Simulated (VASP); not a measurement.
**SrC2: single point with PBEsol**

Slab: SrC2, a slab with vacuum.

```
Sr C
1.0
     3.71079    0.00000    0.00000
     0.29537    3.69901    0.00000
     0.00000    0.00000   17.87117
Sr C
2 4
Direct
  0.00000 0.00000 0.33574
  0.07373 0.07373 0.54216
  0.63517 0.63517 0.45784
  0.43856 0.43856 0.42005
  0.70890 0.70890 0.66426
  0.51229 0.51229 0.62647
```

```yaml
Program: VASP 6.6.1
Task: single point
Functional: PBEsol
Potentials_or_basis: VASP PAW PBE potentials, release 64 (Sr_sv, C)
Cutoff: 520 eV
k_mesh: 4 × 4 × 1
Occupations: fermi-dirac, width 0.1 eV
Spin: no spin polarisation
Dipole_correction: yes
Further_INCAR_settings: ALGO = Normal; EDIFF = 1e-07; NBANDS = 27
```

```json
{"Largest force": "1.783 eV/Å", "Band gap on the k mesh": "none (metal or under the smearing width)"}
```

Forces in eV/Å, atoms in the order of the input:
```
Sr  -0.038 -0.035  1.112
Sr   0.001  0.001  1.783
C    0.303  0.280 -0.364
C   -0.279 -0.258 -1.029
C    0.409  0.378 -0.718
C   -0.396 -0.366 -0.784
```

Levels at points of the mesh, in eV from the Fermi level:
| k point | band 14 | band 15 | band 16 | band 17 | band 18 | band 19 | band 20 | band 21 | band 22 | band 23 |
| --- | --- | --- | --- | --- | --- | --- | --- | --- | --- | --- |
| (0.00, 0.00, 0.00) | -2.54 | -2.42 | -0.97 | -0.82 | -0.58 | -0.29 | 0.32 | 0.96 | 1.99 | 3.14 |
| (0.50, 0.00, 0.00) | -2.87 | -2.65 | -1.62 | -0.44 | -0.36 | 0.37 | 0.67 | 2.34 | 2.51 | 3.26 |
| (0.50, 0.50, 0.00) | -3.65 | -2.58 | -1.92 | -1.06 | 0.11 | 1.24 | 2.14 | 2.52 | 2.65 | 3.86 |

It took 72 s on 1 thread of Intel(R) Xeon(R) Platinum 8488C (Sapphire Rapids), with other jobs on the host, peak memory 0.32 GiB.

Caveat: the k mesh is coarse (spacing up to 0.42 Å⁻¹), so the values aren't converged; the PAW data sets were made with another functional, which shifts forces and pressure a little.
